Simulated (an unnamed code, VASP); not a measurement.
## CuTe in two plane-wave programs

One calculation is typed for both programs; each brings its own data sets. How far apart do they land? Of the first pair: The structure shown is the start of the unnamed-code relaxation below; VASP solves that cell, so the two are compared at the walk's first step.

Method: plane waves, with VASP 6.6.1 beside it; LDA, in the unnamed code.

## (1) Set-up

The cell holds 4 atoms: 2 Te and 2 Cu. Its edges and angles: a = 4.017 Å, b = 4.017 Å, c = 30.213 Å, α = 90.0°, β = 90.0°, γ = 90.0°. Vacuum lies along c. The height across the vacuum is the one that the program set for its solve, not the one typed.

## (2) the unnamed code: relaxation, LDA

The unnamed code runs on its default PAW (the set named soft_2) files.

The two programs are compared at the cell with which this relaxation starts, whose forces are those of its first step.

File input.yaml:

```yaml
crystal:
  lattice:
    - [4.01723152, 0.0, 0.0]
    - [0.0, 4.01723152, 0.0]
    - [0.0, 0.0, 19.01288089]
  atoms:
    - { symbol: Te, position: [0.0, 0.0, 0.58432615] }
    - { symbol: Te, position: [0.5, 0.5, 0.41567385] }
    - { symbol: Cu, position: [0.5, 0.0, 0.5] }
    - { symbol: Cu, position: [0.0, 0.5, 0.5] }
  periodic: [true, true, false]
kpoints:
  mp_grid: { grid: [6, 6, 1] }
scf:
  occupations: { method: fermi_dirac, width: 0.05 }
hamiltonian:
  xc: lda
output:
  forces: true
  stress: true
  write_density: true
  write_potential: true
  elf: true
  volumetric_format: npy
relax:
  f_tol: 0.02
  max_steps: 50
  cell: {}
```

The run is started by

```sh
dft run input.yaml --threads 1 --pin off --max-ram 4096MiB --backend cpu --events-out ev --progress --plain --runs-dir out
```

Numbers of over 12 decimals in the logs are rounded to 6 here.

Output:

```text
Warning: crystal.periodic: the lattice vector that does not repeat stood 0.000° off the slab's normal, 19.013 Å along it as the deck builds it. The run solves the slab on a vector along the normal, 30.213 Å long, with every atom where it was (on the deck's vector they left 15.81 Å outside them, and the widest stretch free of ions among them is 1.60 Å). A fractional position that the run reports is one of the run's ce [...]
crystal.periodic: the lattice vector that does not repeat stood 0.000° off the slab's normal, 19.013 Å along it as the deck builds it. The run solves the slab on a vector along the normal, 30.213 Å long, with every atom where it was (on the deck's vector they left 15.81 Å outside them, and the widest stretch free of ions among them is 1.60 Å). A fractional position that the run reports is one of the run's cell, which [...]
Engine: dft, aarch64-unknown-linux-gnu
Pseudopotentials: kind: paw
Pseudopotential: Te, paw, valence charge 16, recommended cutoff 420 eV (normal), Te.paw
Pseudopotential: Cu, paw, valence charge 19, recommended cutoff 420 eV (normal), Cu.paw
Functional definition: SPW92
  exchange = slater_x
  correlation = pw_c
Crystal: 4 atoms, lattice volume = 487.584 Å³
Basis set: ecut = 420 eV, 9533 PW (Γ)
Bands: 42, of which v1, the nominal top of the filled ones, is band 35 counted from 1 (34 counted from 0)
Symmetry: 16 space group operations
Space group: P4/nmm (ITA 129), of the structure as read, at distance tolerance 7.9e-5 Å
k-points: 10 of 36
Non-local potential: Te, projectors of the file, l = 0: 2, l = 1: 2, l = 2: 2, l = 3: 2
Non-local potential: Cu, projectors of the file, l = 0: 3, l = 1: 2, l = 2: 3, l = 3: 1
PAW form: soft (Blöchl's): semilocal exchange-correlation on the pseudo side does not see the compensation charge
PAW frozen core: Te, regenerated for the run's functional, and the local potential with it (the file was generated under x = pbe(κ = 0.804, μ = 0.219515), c = pbe(β = 0.066725))
PAW frozen core: Cu, regenerated for the run's functional, and the local potential with it (the file was generated under x = pbe(κ = 0.804, μ = 0.219515), c = pbe(β = 0.066725))
PAW one-centre angular grid: Te, 590 points (default); XC on 64 Gauss nodes
PAW one-centre angular grid: Cu, 590 points (default); XC on 64 Gauss nodes
Initial density: superposition of atomic densities (neutral atoms: chi_scale 0, normalization atom), corrected by the library's trained network
Initial wavefunctions: pseudopotential atomic-orbital guess
Functional: x = slater, c = lda
SCF iter   1: F=—  HF=-26765.267537 eV  |F-HF|=—  |Δ(HF+E_count)|=         —  Δρ=6.94e-3  dr2=1.32e-1  ethr=1.77e-3  ⟨swp⟩=15.8  Hψ=2687  notcnv=0  defer=8
preconditioner: auto → LDOS  [metal: Δε(μ)=0.114 eV  Ē_g=8.205 eV  σ=0.050 eV  W_gap=0.49  n_scr=62 (ndim 8)  ℏωp=9.8 eV  f_vac=0.776  D(μ)=3.37/eV (n_scr^D=10)  β→1.0]
[...]
iter 1 solved again at ethr=1.18e-6 eV; its pass at ethr=3.10e-3 eV (dr2=8.24e-4 eV) is discarded
SCF iter   1: F=—  HF=-26765.656028 eV  |F-HF|=—  |Δ(HF+E_count)|=         —  Δρ=2.87e-6  dr2=2.67e-8  ethr=1.18e-6  ⟨swp⟩=5.4  Hψ=4129  notcnv=0
eigensolver tolerance schedule: the retry pair's looser diagonalisation over-reported the residual by 30858.74 of it (diagonalisation noise at an unbounded share of the residual, at the tolerance the schedule requests for it); recorded, not acted on — ethr = c·dr2/N_el stays at c = 1.0e-1
preconditioner: auto → LDOS  [insulator: Δε(μ)=0.161 eV  Ē_g=8.445 eV  σ=0.050 eV  W_gap=0.62  n_scr=62 (ndim 8)  ℏωp=10.9 eV  f_vac=0.757  D(μ)=2.68/eV (n_scr^D=10)  ε∞_Penn≈2.7  β→1.0]
SCF iter   2: F=—  HF=-26765.655925 eV  |F-HF|=—  |Δ(HF+E_count)|=   1.03e-4  Δρ=5.67e-6  dr2=1.23e-7  ethr=3.81e-11  ⟨swp⟩=6.1  Hψ=1602  notcnv=0
SCF iter   3: F=—  HF=-26765.655925 eV  |F-HF|=—  |Δ(HF+E_count)|=   3.06e-8  Δρ=1.54e-6  dr2=7.60e-9  ethr=3.81e-11  ⟨swp⟩=2.7  Hψ=819  notcnv=0
SCF iter   4: F=—  HF=-26765.655925 eV  |F-HF|=—  |Δ(HF+E_count)|=   1.75e-9  Δρ=1.09e-6  dr2=4.39e-9  ethr=1.09e-11  ⟨swp⟩=4.0  Hψ=1012  notcnv=0
SCF iter   5: F=—  HF=-26765.655925 eV  |F-HF|=—  |Δ(HF+E_count)|=   1.25e-9  Δρ=4.51e-7  dr2=9.26e-10  ethr=6.27e-12  ⟨swp⟩=3.0  Hψ=806  notcnv=0
SCF iter   6: F=—  HF=-26765.655925 eV  |F-HF|=—  |Δ(HF+E_count)|=  7.71e-10  Δρ=1.85e-7  dr2=1.93e-10  ethr=1.32e-12  ⟨swp⟩=3.1  Hψ=809  notcnv=0
SCF iter   7: F=—  HF=-26765.655925 eV  |F-HF|=—  |Δ(HF+E_count)|=  1.13e-10  Δρ=1.16e-7  dr2=3.67e-11  ethr=1.00e-12  ⟨swp⟩=1.9  Hψ=527  notcnv=0
SCF iter   8: F=-26765.655925 eV  HF=-26765.655925 eV  |F-HF|=3.97e-10  |Δ(HF+E_count)|=  5.46e-11  Δρ=4.31e-8  dr2=6.19e-12  ethr=1.00e-12  ⟨swp⟩=16.0  Hψ=2810  notcnv=0
SCF 8 converged in 8 iterations: F = -26765.655925 eV  dr2 = 6.19e-12
relax step   8: F+E_penalty+E_count = -26765.65592511 eV  Δ(F+E_penalty+E_count) = +6.601e-5 eV  max|allowed force component| = 3.912e-4 eV/Å  Δτ_max = 0.0000 Å  P = -0.002 N/m  Ω = 395.975 Å³  fix = [c, alpha, beta]  reactions: c +0.000 N/m  stress off target by 1.98e-3 N/m on what of the cell is left free  SCF on the basis re-selected at this cell (its energy is not comparable with the rows above)  (8 SCF iters)
basis re-selected at this cell: Δ(F+E_penalty+E_count) = +6.601e-5 eV, ΔP = +0.000 N/m vs the last step (what re-selecting the basis moved, of the pressure what is left beyond the Pulay correction that the steps carried, after the strain that the cell walked since its last selection, with what the two solves' SCF thresholds leave and, on support functions, any second-order correction that the steps lacked; it is no m [...]
WARN: The output density's exchange-correlation potential varies sharply where the density is thin. Do not read a vacuum level from v_tot or v_xc, or from such a field of the output density. On a cell that repeats whose density bears no net charge and no dipole along the vacuum's axis use v_es (v_loc + v_h of the components); under efield.dipole_correction with no amplitude use v_es + v_field, which holds any externa [...]
SCF converged after 8 iterations
Free energy (F): -26765.655925 eV
Harris-Foulkes:  -26765.655925 eV  (|F-HF|=3.97e-10)
Internal energy: -26765.633170 eV  (E = F + TS)
E sigma→0 (E₀):  -26765.644547 eV
Entropy (-TS):   -0.022755 eV (-5.689 meV/atom)
Fermi energy:    -4.932293 eV
--- Per-component energies (eV) ---
  E_band       = -2503.837393
  E_kinetic    = 966.849860
  E_local      = -217255.373018  (includes V_loc(G=0)·N_el)
  E_nonlocal   = 183.124291
  E_hartree    = 107859.060952
  E_xc         = -426.445559
  E_vxc        = -441.594431  (∫ρ·V_xc dr)
  E_paw        = -12209.857750  (= ΣΔE_a)
  E_vpaw       = -1674.965974  (= ΣTr[D̂ρ^β])
  E_aug_tail   = 0.000011  (compensation charges beyond the density's cutoff)
  E_ewald      = 94114.751401
  E_core_change = 2.256643  (= ΣΔE_core)
  E_smearing   = -0.022755  (= −TS)
  E_closure    = 0.000000  (closes the sum)
  Σ components = -26765.655925   (vs F -26765.655925, Δ=0.00e0)
--- Forces (eV/Å), atoms counted from 1 ---
  atom   1  Te     0.00000000     0.00000000    -0.00039117
  atom   2  Te     0.00000000     0.00000000     0.00039117
  atom   3  Cu     0.00000000     0.00000000     0.00000000
  atom   4  Cu    -0.00000000     0.00000000     0.00000000
  max |Σ_I F_I| component: 5.42e-20 eV/Å
--- 2D stress c σ (N/m, compression-positive) ---
       -0.001977       0.000000       0.000000
        0.000000      -0.001977       0.000000
        0.000000       0.000000       0.000000
  P = ½ c Tr σ = -0.0020 N/m
--- Band table (eV; the first three rows and the last of 10) ---
  k-point 0: bands = [... 31 lower, -6.6227, -5.5683, -5.5683, -3.5511, -3.5511, -1.8301, -0.5244, -0.0984, ... 3 higher]
  k-point 1: bands = [... 31 lower, -6.8173, -6.2386, -5.1042, -5.0467, -3.4816, -1.3407, -0.7600, 0.1943, ... 3 higher]
  k-point 2: bands = [... 31 lower, -7.4718, -6.2439, -5.8878, -4.3006, -3.3965, -2.1635, -0.8187, 0.4246, ... 3 higher]
  k-point 9: bands = [... 31 lower, -7.5006, -7.1798, -7.1798, -6.2580, -6.2580, -1.4558, -1.4558, -1.3695, ... 3 higher]
  the weakly bound empty levels are not read free of the cell's end (no_gap_told)
--- Relaxed structure (6 steps of the walk, 6 accepted, 2 SCFs on fresh bases) ---
  F+E_penalty+E_count = -26765.65592511 eV   max|allowed force component| = 3.912e-4 eV/Å   (the final SCF, on the basis selected at the relaxed cell)
  cell:  # Å, volume = 395.9753 Å³
    - [3.620230, 0, 0.0]
    - [0, 3.620230, 0.0]
    - [0.0, 0.0, 30.213132]
  atoms:
    - { symbol: Te, position: [0, 0, 0.374561] }
    - { symbol: Te, position: [0.5, 0.5, 0.254731] }
    - { symbol: Cu, position: [0.5, 0, 0.314646] }
    - { symbol: Cu, position: [0, 0.5, 0.314646] }
```

Wall time 92 s (1 thread of Arm Neoverse V2, shared host); peak memory 0.6 GiB.

Reading the cycles: dr2 is the Hartree energy of the density residual (eV), the measure of convergence; HF is the Harris–Foulkes estimate of the energy, which meets the free energy F at convergence.

## (3) VASP: single point, LDA, start cell, pair 1

The same cell, functional (in two slightly different forms), mesh and smearing now go to VASP, with its own data sets.

Lines of VASP's logs that name or quote its potential files are left out.

File INCAR:

```
SYSTEM = CuTe
PREC = Accurate
ENCUT = 520
EDIFF = 1E-06
NELM = 120
ISMEAR = -1
SIGMA = 0.05
LREAL = .FALSE.
ALGO = Normal
GGA = CA
NBANDS = 23
LASPH = .TRUE.
LORBIT = 11
LWAVE = .FALSE.
LCHARG = .FALSE.
ISIF = 2
LDIPOL = .TRUE.
IDIPOL = 3
DIPOL = 0.5 0.5 0.315
LVHAR = .TRUE.
GGA_COMPAT = .FALSE.
NELMDL = -8
```

File POSCAR:

```
CuTe
1.0
    4.0172320000      0.0000000000      0.0000000000
    0.0000000000      4.0172320000      0.0000000000
    0.0000000000      0.0000000000     30.2131320000
Te Cu
2 2
Direct
    0.0000000000      0.0000000000      0.3677117288
    0.5000000000      0.5000000000      0.2615801963
    0.5000000000      0.0000000000      0.3146459626
    0.0000000000      0.5000000000      0.3146459626
```

File KPOINTS:

```
Automatic mesh
0
Gamma
6 6 1
0 0 0
```

PAW data sets: Te and Cu (LDA family, release 64).

The run is started by

```sh
mpirun -np 1 vasp_std
```

Output:

```text
[banner, memory and clock lines left out]
running    1 mpi-ranks, on    1 nodes
 distrk:  each k-point on    1 cores,    1 groups
 distr:  one band on    1 cores,    1 groups

 POSCAR found type information on POSCAR TeCu
 POSCAR found :  2 types and       4 ions
 LDA part: xc-table for (Slater(with rela. corr.)+CA(PZ))
 , standard interpolation
 POSCAR, INCAR and KPOINTS ok, starting setup
 FFT: planning ... GRIDC
 FFT: planning ... GRID_SOFT
 FFT: planning ... GRID
 WAVECAR not read
 entering main loop
       N       E                     dE             d eps       ncg     rms          rms(c)
DAV:   1     0.250113771704E+03    0.25011E+03   -0.10499E+04   460   0.108E+03
DAV:   2     0.858364624745E+01   -0.24153E+03   -0.22702E+03   495   0.269E+02
DAV:   3    -0.171293714502E+02   -0.25713E+02   -0.24799E+02   643   0.100E+02
DAV:   4    -0.187576757332E+02   -0.16283E+01   -0.16038E+01   640   0.295E+01
DAV:   5    -0.187968365279E+02   -0.39161E-01   -0.39072E-01   723   0.442E+00
DAV:   6    -0.187977007449E+02   -0.86422E-03   -0.86412E-03   662   0.642E-01
DAV:   7    -0.187977358746E+02   -0.35130E-04   -0.35129E-04   723   0.121E-01
DAV:   8    -0.187977372685E+02   -0.13939E-05   -0.13941E-05   628   0.208E-02    0.151E+01
DAV:   9    -0.194846060592E+02   -0.68687E+00   -0.40875E+01   593   0.177E+02    0.122E+01
DAV:  10    -0.164556858942E+02    0.30289E+01   -0.11633E+01   551   0.889E+01    0.362E+00
DAV:  11    -0.165230134680E+02   -0.67328E-01   -0.16286E+00   732   0.229E+01    0.278E+00
DAV:  12    -0.164663159409E+02    0.56698E-01   -0.43370E-01   638   0.190E+01    0.128E+00
DAV:  13    -0.164680176936E+02   -0.17018E-02   -0.65040E-02   587   0.820E+00    0.815E-01
DAV:  14    -0.164642636236E+02    0.37541E-02   -0.81662E-03   718   0.243E+00    0.397E-01
[...]
DAV:  20    -0.164641205639E+02   -0.15120E-04   -0.55134E-06   620   0.601E-02    0.237E-02
DAV:  21    -0.164641611818E+02   -0.40618E-04   -0.39768E-06   487   0.216E-02    0.871E-03
DAV:  22    -0.164641792881E+02   -0.18106E-04   -0.16369E-06   463   0.799E-03    0.459E-03
DAV:  23    -0.164641848694E+02   -0.55814E-05   -0.60580E-07   377   0.278E-02    0.136E-03
DAV:  24    -0.164641903446E+02   -0.54751E-05   -0.78941E-07   374   0.613E-03    0.120E-03
DAV:  25    -0.164641923127E+02   -0.19681E-05   -0.15855E-07   419   0.798E-03    0.177E-03
DAV:  26    -0.164641942645E+02   -0.19518E-05   -0.15516E-07   363   0.724E-03    0.147E-03
DAV:  27    -0.164641946922E+02   -0.42763E-06   -0.97040E-08   412   0.952E-03
   1 F= -.16464195E+02 E0= -.16447067E+02  d E =-.342556E-01
```

(Part 1 of 2 ends here.)

[Lines on the potential files, build, host, timing and source positions are cut from VASP's logs without a mark.]

[Logs are printed without paths, hosts, clocks, repeated set-up lines and the standing remarks that a program may print on its own settings, such as how far it seeks lower states.]

[Hosts, paths, dates, database ids (printed as entryN), source tags and the programs' standing remarks are cut or masked in the printed files.]

[VASP runs that did not converge can be left out without a line of their own.]
